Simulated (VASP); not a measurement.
# Bi2Te3 (R-3m) in VASP: single point with LDA

Aim: the single point of Bi2Te3 with LDA.

All numbers are computed with VASP 6.6.1; they aren't measurements. Logs are shortened: lines on timing, memory, paths and dates and some standing lists are left out, and cuts for length are marked.

**1. The cell of the first run**

The structure is trigonal, space group R-3m (No. 166). The conventional cell has a = 4.386 Å, b = 4.386 Å, c = 30.345 Å, α = 90.00°, β = 90.00°, γ = 120.00°. Within 4.0 Å of Bi (site symmetry 3m) lie 6 Te at 3.05 to 3.23 Å. Within 4.5 Å of Te (site symmetry -3m) lie 6 Bi at 3.23 Å and 12 Te at 4.39 to 4.50 Å. Within 4.0 Å of Te (site symmetry 3m) lie 3 Bi at 3.05 Å and 3 Te at 3.69 Å.

**2. Single point, LDA (strain zz of -0.005, then relaxed in part)**

Contents of INCAR:

```
PREC     = Accurate       # precision mode
ENCUT    = 520            # plane-wave cutoff, eV
EDIFF    = 1E-6           # SCF threshold, eV
ISMEAR   = 0              # smearing method
SIGMA    = 0.01           # smearing width, eV
LREAL    = False          # projectors in reciprocal space
LASPH    = True           # aspherical terms in the spheres
NELM     = 60             # most SCF steps
ALGO     = Normal         # electronic algorithm
ISIF     = 2              # what is computed and relaxed
LWAVE    = False          # write WAVECAR
LCHARG   = False          # write CHGCAR
NBANDS   = 32             # bands
```

Contents of KPOINTS:

```
Automatic mesh
0
Gamma
  9 9 9
```

Contents of POSCAR:

```
Bi2Te3
1.0
    2.1929998785      1.2661290702     10.1148386650
   -2.1929998785      1.2661290702     10.1148386650
    0.0000000000     -2.5322581403     10.1148386650
Bi Te
2 3
Direct
    0.3995517139      0.3995517139      0.3995517139
    0.6004482861      0.6004482861      0.6004482861
    1.0000000000      0.0000000000      0.0000000000
    0.2108161443      0.2108161443      0.2108161443
    0.7891838557      0.7891838557      0.7891838557
```

Potentials or basis: VASP PAW LDA potentials, release 64 (Bi_d, Te).

Run with:

```
$ cat potpaw_LDA.64/Bi_d/POTCAR potpaw_LDA.64/Te/POTCAR > POTCAR
$ mpirun -np 1 vasp_std > vasp.out
```

OUTCAR:

```text
PREC = Accurate
   ENCUT = 520
   EDIFF = 1E-6
   ISMEAR = 0
   LREAL = False
   LASPH = True
   NELM = 60
   ISIF = 2

 ion  position               nearest neighbor table
   1  0.400  0.400  0.400-   5 3.05   5 3.05   5 3.05   3 3.23   3 3.23   3 3.23
   2  0.600  0.600  0.600-   4 3.05   4 3.05   4 3.05   3 3.23   3 3.23   3 3.23
   3  0.000  0.000  0.000-   2 3.23   1 3.23   2 3.23   2 3.23   1 3.23   1 3.23
   4  0.211  0.211  0.211-   2 3.05   2 3.05   2 3.05
   5  0.789  0.789  0.789-   1 3.05   1 3.05   1 3.05

  LATTYP: Found a trigonal (rhomboedric) cell.
 ALAT       =    10.4269982501
 COS(alpha) =     0.9115315110

  Lattice vectors:

 A1 = (   2.1929998785,   1.2661290702,  10.1148386650)
 A2 = (  -2.1929998785,   1.2661290702,  10.1148386650)
 A3 = (   0.0000000000,  -2.5322581403,  10.1148386650)

Analysis of symmetry for initial positions (statically):
=====================================================================
 Subroutine PRICEL returns:
 Original cell was already a primitive cell.

 Routine SETGRP: Setting up the symmetry group for a
 trigonal (rhombohedral) supercell.

 Subroutine GETGRP returns: Found 12 space group operations
 (whereof 12 operations were pure point group operations)
 out of a pool of 12 trial point group operations.

The static configuration has the point symmetry D_3d.

Analysis of symmetry for dynamics (positions and initial velocities):
=====================================================================
 Subroutine PRICEL returns:
 Original cell was already a primitive cell.

 Routine SETGRP: Setting up the symmetry group for a
 trigonal (rhombohedral) supercell.

 Subroutine GETGRP returns: Found 12 space group operations
 (whereof 12 operations were pure point group operations)
 out of a pool of 12 trial point group operations.

The dynamic configuration has the point symmetry D_3d.

 Subroutine INISYM returns: Found 12 space group operations
 (whereof 12 operations are pure point group operations),
 and found     1 'primitive' translations

----------------------------------------------------------------------------------------

                                     Primitive cell

  volume of cell :     168.5104

  direct lattice vectors                    reciprocal lattice vectors
     2.192999879  1.266129070 10.114838665     0.227998189  0.131634816  0.032954884
    -2.192999879  1.266129070 10.114838665    -0.227998189  0.131634816  0.032954884
     0.000000000 -2.532258140 10.114838665     0.000000000 -0.263269631  0.032954884

  length of vectors
    10.426998250 10.426998250 10.426998250     0.265324185  0.265324185  0.265324185

  position of ions in fractional coordinates (direct lattice)
     0.399551714  0.399551714  0.399551714
     0.600448286  0.600448286  0.600448286
     0.000000000  0.000000000  0.000000000
     0.210816144  0.210816144  0.210816144
     0.789183856  0.789183856  0.789183856

  ion indices of the primitive-cell ions
   primitive index   ion index
                 1           1
                 2           2
                 3           3
                 4           4
                 5           5

----------------------------------------------------------------------------------------

 KPOINTS: Automatic mesh

Automatic generation of k-mesh.
 Grid dimensions read from file:
 generate k-points for:    9    9    9

 Generating k-lattice:

  Cartesian coordinates                     Fractional coordinates (reciprocal lattice)
     0.025333132  0.014626091  0.003661654     0.111111111  0.000000000  0.000000000
    -0.025333132  0.014626091  0.003661654     0.000000000  0.111111111  0.000000000
     0.000000000 -0.029252181  0.003661654     0.000000000  0.000000000  0.111111111

  Length of vectors
     0.029480465  0.029480465  0.029480465

  Shift w.r.t. Gamma in fractional coordinates (k-lattice)
     0.000000000  0.000000000  0.000000000

 Subroutine IBZKPT returns following result:
 ===========================================

 Found     85 irreducible k-points:

 Following reciprocal coordinates:
            Coordinates               Weight
  0.000000  0.000000  0.000000      1.000000
  0.111111 -0.000000 -0.000000      6.000000
  0.222222 -0.000000  0.000000      6.000000
  0.333333 -0.000000 -0.000000      6.000000
  0.444444 -0.000000  0.000000      6.000000
  0.111111  0.111111 -0.000000      6.000000
[... 16 lines left out ...]
 -0.333333  0.333333  0.000000      6.000000
  0.444444  0.444444  0.000000      6.000000
 [... further k-points ...]
   k-points           NKPTS =     85   k-points in BZ     NKDIM =     85   number of bands    NBANDS=     32
   number of dos      NEDOS =    301   number of ions     NIONS =      5
   total plane-waves  NPLWV = 512000
   dimension x,y,z NGX =    80 NGY =   80 NGZ =   80
   dimension x,y,z NGXF=   160 NGYF=  160 NGZF=  160
   ions per type =               2   3
   NGX,Y,Z   is equivalent  to a cutoff of  12.76, 12.76, 12.76 a.u.
   NGXF,Y,Z  is equivalent  to a cutoff of  25.51, 25.51, 25.51 a.u.
 SYSTEM =  unknown system
   PREC   = accura    normal or accurate (medium, high low for compatibility)
   ISTART =      0    job   : 0-new  1-cont  2-samecut
   ICHARG =      2    charge: 1-file 2-atom 10-const
   ISPIN  =      1    spin polarized calculation?
   LNONCOLLINEAR =      F non collinear calculations
   LSORBIT =      F    spin-orbit coupling
   LASPH  =      T    aspherical Exc in radial PAW
   ENCUT  =  520.0 eV  38.22 Ry    6.18 a.u.  19.39 19.39 19.39*2*pi/ulx,y,z
   NELM   =     60;   NELMIN=  2; NELMDL= -5     # of ELM steps
   EDIFF  = 0.1E-05   stopping-criterion for ELM
   LREAL  =      F    real-space projection
   EDIFFG = 0.1E-04   stopping-criterion for IOM
   NSW    =      0    number of steps for IOM
   IBRION =     -1    ionic relax: 0-MD 1-quasi-New 2-CG
   NFREE  =      0    steps in history (QN), initial steepest desc. (CG)
   ISIF   =      2    stress and relaxation
   ISYM   =      2    0-nonsym 1-usesym 2-fastsym
   POTIM  = 0.5000    time-step for ionic-motion
   TEBEG  =    0.0;   TEEND  =   0.0 temperature during run
   PSTRESS=    0.0 pullay stress
   NELECT =      48.0000    total number of electrons
   NUPDOWN=      -1.0000    fix difference up-down
   EMIN   =  10.00;   EMAX   =-10.00  energy-range for DOS
   EFERMI =   0.00;   METHOD = LEGACY
   ISMEAR =     0;   SIGMA  =   0.01  broadening in eV -4-tet -1-fermi 0-gaus
   EFERMI_NEDOS =   21; number of points for ismear=-14 and -15
   IALGO  =     38    algorithm
   IMIX   =      4    mixing-type and parameters
     AMIX     =   0.40;   BMIX     =  1.00
     AMIX_MAG =   1.60;   BMIX_MAG =  1.00
  volume/ion in A,a.u.               =      33.70       227.43
  Fermi-wavevector in a.u.,A,eV,Ry     =   1.077159  2.035535 15.786440  1.160271
  Thomas-Fermi vector in A             =   2.213063
   LORBIT       =      0    0 simple, 1 ext, 2 COOP (PROOUT), +10 PAW based schemes
   GGA     = CA    functional components
   LHFCALC =     F    Hartree Fock is set to
   AEXX    =    0.0000 exact exchange contribution
   IVDW    =     0    specifies the selected vdW correction
   LEPSILON=     F    determine dielectric tensor
   LRPA    =     F    only Hartree local field effects (RPA)
 non-spin polarized calculation
 Gauss-broadening in eV      SIGMA  =   0.01
  energy-cutoff  :      520.00
  volume of cell :      168.51
 maximum number of plane-waves:      4561
 NGX is ok and might be reduce to    80
   NGX = 39   NGY = 39   NGZ = 39

 number of electron      48.0000002 magnetization

 Free energy of the ion-electron system (eV)
  ---------------------------------------------------
  ext. energy  EPLUGINS =         0.00000000
  ---------------------------------------------------
  free energy    TOTEN  =       -21.58994880 eV

  energy without entropy =      -21.58994880  energy(sigma->0) =      -21.58994880

 E-fermi :   6.1929     XC(G=0):  -9.5946

 val. band max:        6.0572450418   @ k =   0.0000   0.0000   0.0000
 cond. band min:       6.2338734082   @ k =   0.0000   0.0000   0.0000
 fundamental gap:      0.1766283664
 Fermi energy:         6.1929092026

 k-point     1 :       0.0000    0.0000    0.0000
  band No.  band energies     occupation
      1     -17.0570      2.00000
      2     -17.0570      2.00000
      3     -17.0553      2.00000
      4     -17.0553      2.00000
      5     -17.0443      2.00000
      6     -17.0429      2.00000
[... 24 lines left out ...]
     31      10.9207      0.00000
     32      11.4347      0.00000

 k-point     2 :       0.1111   -0.0000   -0.0000
  band No.  band energies     occupation
      1     -17.0583      2.00000
      2     -17.0564      2.00000
      3     -17.0560      2.00000
      4     -17.0543      2.00000
      5     -17.0435      2.00000
      6     -17.0422      2.00000
[... 24 lines left out ...]
     31      10.5968      0.00000
     32      10.9959      0.00000

 k-point     3 :       0.2222   -0.0000    0.0000
  band No.  band energies     occupation
      1     -17.0617      2.00000
      2     -17.0593      2.00000
      3     -17.0540      2.00000
      4     -17.0522      2.00000
      5     -17.0435      2.00000
      6     -17.0412      2.00000
[... 24 lines left out ...]
     31       9.8951      0.00000
     32      11.2446      0.00000

 k-point     4 :       0.3333   -0.0000   -0.0000
  band No.  band energies     occupation
      1     -17.0659      2.00000
      2     -17.0629      2.00000
      3     -17.0529      2.00000
      4     -17.0505      2.00000
      5     -17.0449      2.00000
      6     -17.0425      2.00000
[... 654 lines left out ...]
     31      10.5637      0.00000
     32      11.9419      0.00000

 k-point    23 :      -0.3333    0.3333    0.0000
  band No.  band energies     occupation
      1     -17.0613      2.00000
      2     -17.0613      2.00000
      3     -17.0598      2.00000
      4     -17.0544      2.00000
      5     -17.0380      2.00000
      6     -17.0380      2.00000
[... 24 lines left out ...]
     31      11.4232      0.00000
     32      11.9042      0.00000

 k-point    24 :       0.4444    0.4444    0.0000
  band No.  band energies     occupation
      1     -17.0687      2.00000
      2     -17.0654      2.00000
      3     -17.0527      2.00000
      4     -17.0497      2.00000
      5     -17.0459      2.00000
      6     -17.0434      2.00000
[... 24 lines left out ...]
     31      10.9410      0.00000
     32      11.7164      0.00000

 [... further k-points ...]

------------------------ aborting loop because EDIFF is reached ----------------------------------------

  FORCE on cell =-STRESS in cart. coord.  units (eV):
  Direction    XX          YY          ZZ          XY          YZ          ZX
  --------------------------------------------------------------------------------------
  -------------------------------------------------------------------------------------
  Total       -1.0398955     -1.0398955     -1.0250379      0.0000000     -0.0000000      0.0000000
  in kB       -9.8872038     -9.8872038     -9.7459390      0.0000000     -0.0000000      0.0000000
  external PRESSURE =      -9.8401156 kB  Pullay stress =       0.0000000 kB

 VOLUME and BASIS-vectors are now :
 -----------------------------------------------------------------------------
  energy-cutoff  :      520.00
  volume of cell :      168.51
      direct lattice vectors                 reciprocal lattice vectors
     2.192999879  1.266129070 10.114838665     0.227998189  0.131634816  0.032954884
    -2.192999879  1.266129070 10.114838665    -0.227998189  0.131634816  0.032954884
     0.000000000 -2.532258140 10.114838665     0.000000000 -0.263269631  0.032954884

 POSITION                                       TOTAL-FORCE (eV/Angst)
 -----------------------------------------------------------------------------------
      0.00000      0.00000     12.12420         0.000000     -0.000000     -0.018338
      0.00000      0.00000     18.22031         0.000000      0.000000      0.018338
      0.00000      0.00000      0.00000         0.000000      0.000000      0.000000
      0.00000      0.00000      6.39711         0.000000     -0.000000     -0.033209
      0.00000      0.00000     23.94740         0.000000      0.000000      0.033209
 -----------------------------------------------------------------------------------
    total drift:                                0.000000     -0.000000      0.000000

  FREE ENERGIE OF THE ION-ELECTRON SYSTEM (eV)
  ---------------------------------------------------
  free  energy   TOTEN  =       -21.5899487980 eV

  energy  without entropy=      -21.5899487980  energy(sigma->0) =      -21.58994880
```

It took 46 min on 1 thread of AMD EPYC 7R43 (Zen 3), shared host; peak memory 0.87 GiB.

What came out:

```yaml
Free_energy: -21.5899 eV
Pressure: -1.0 GPa
Largest_force: 0.033 eV/Å
Band_gap_on_the_k_mesh: 0.18 eV
```

Forces in eV/Å, atoms in the order of the input:
```
Bi   0.000  0.000 -0.018
Bi   0.000  0.000  0.018
Te   0.000  0.000  0.000
Te   0.000  0.000 -0.033
Te   0.000  0.000  0.033
```

Caveat: the cell differs from its parent crystal (strain zz of -0.005, then relaxed in part); spin-orbit coupling is left out, which moves the levels of the heavy elements. A k mesh can miss the band edges.
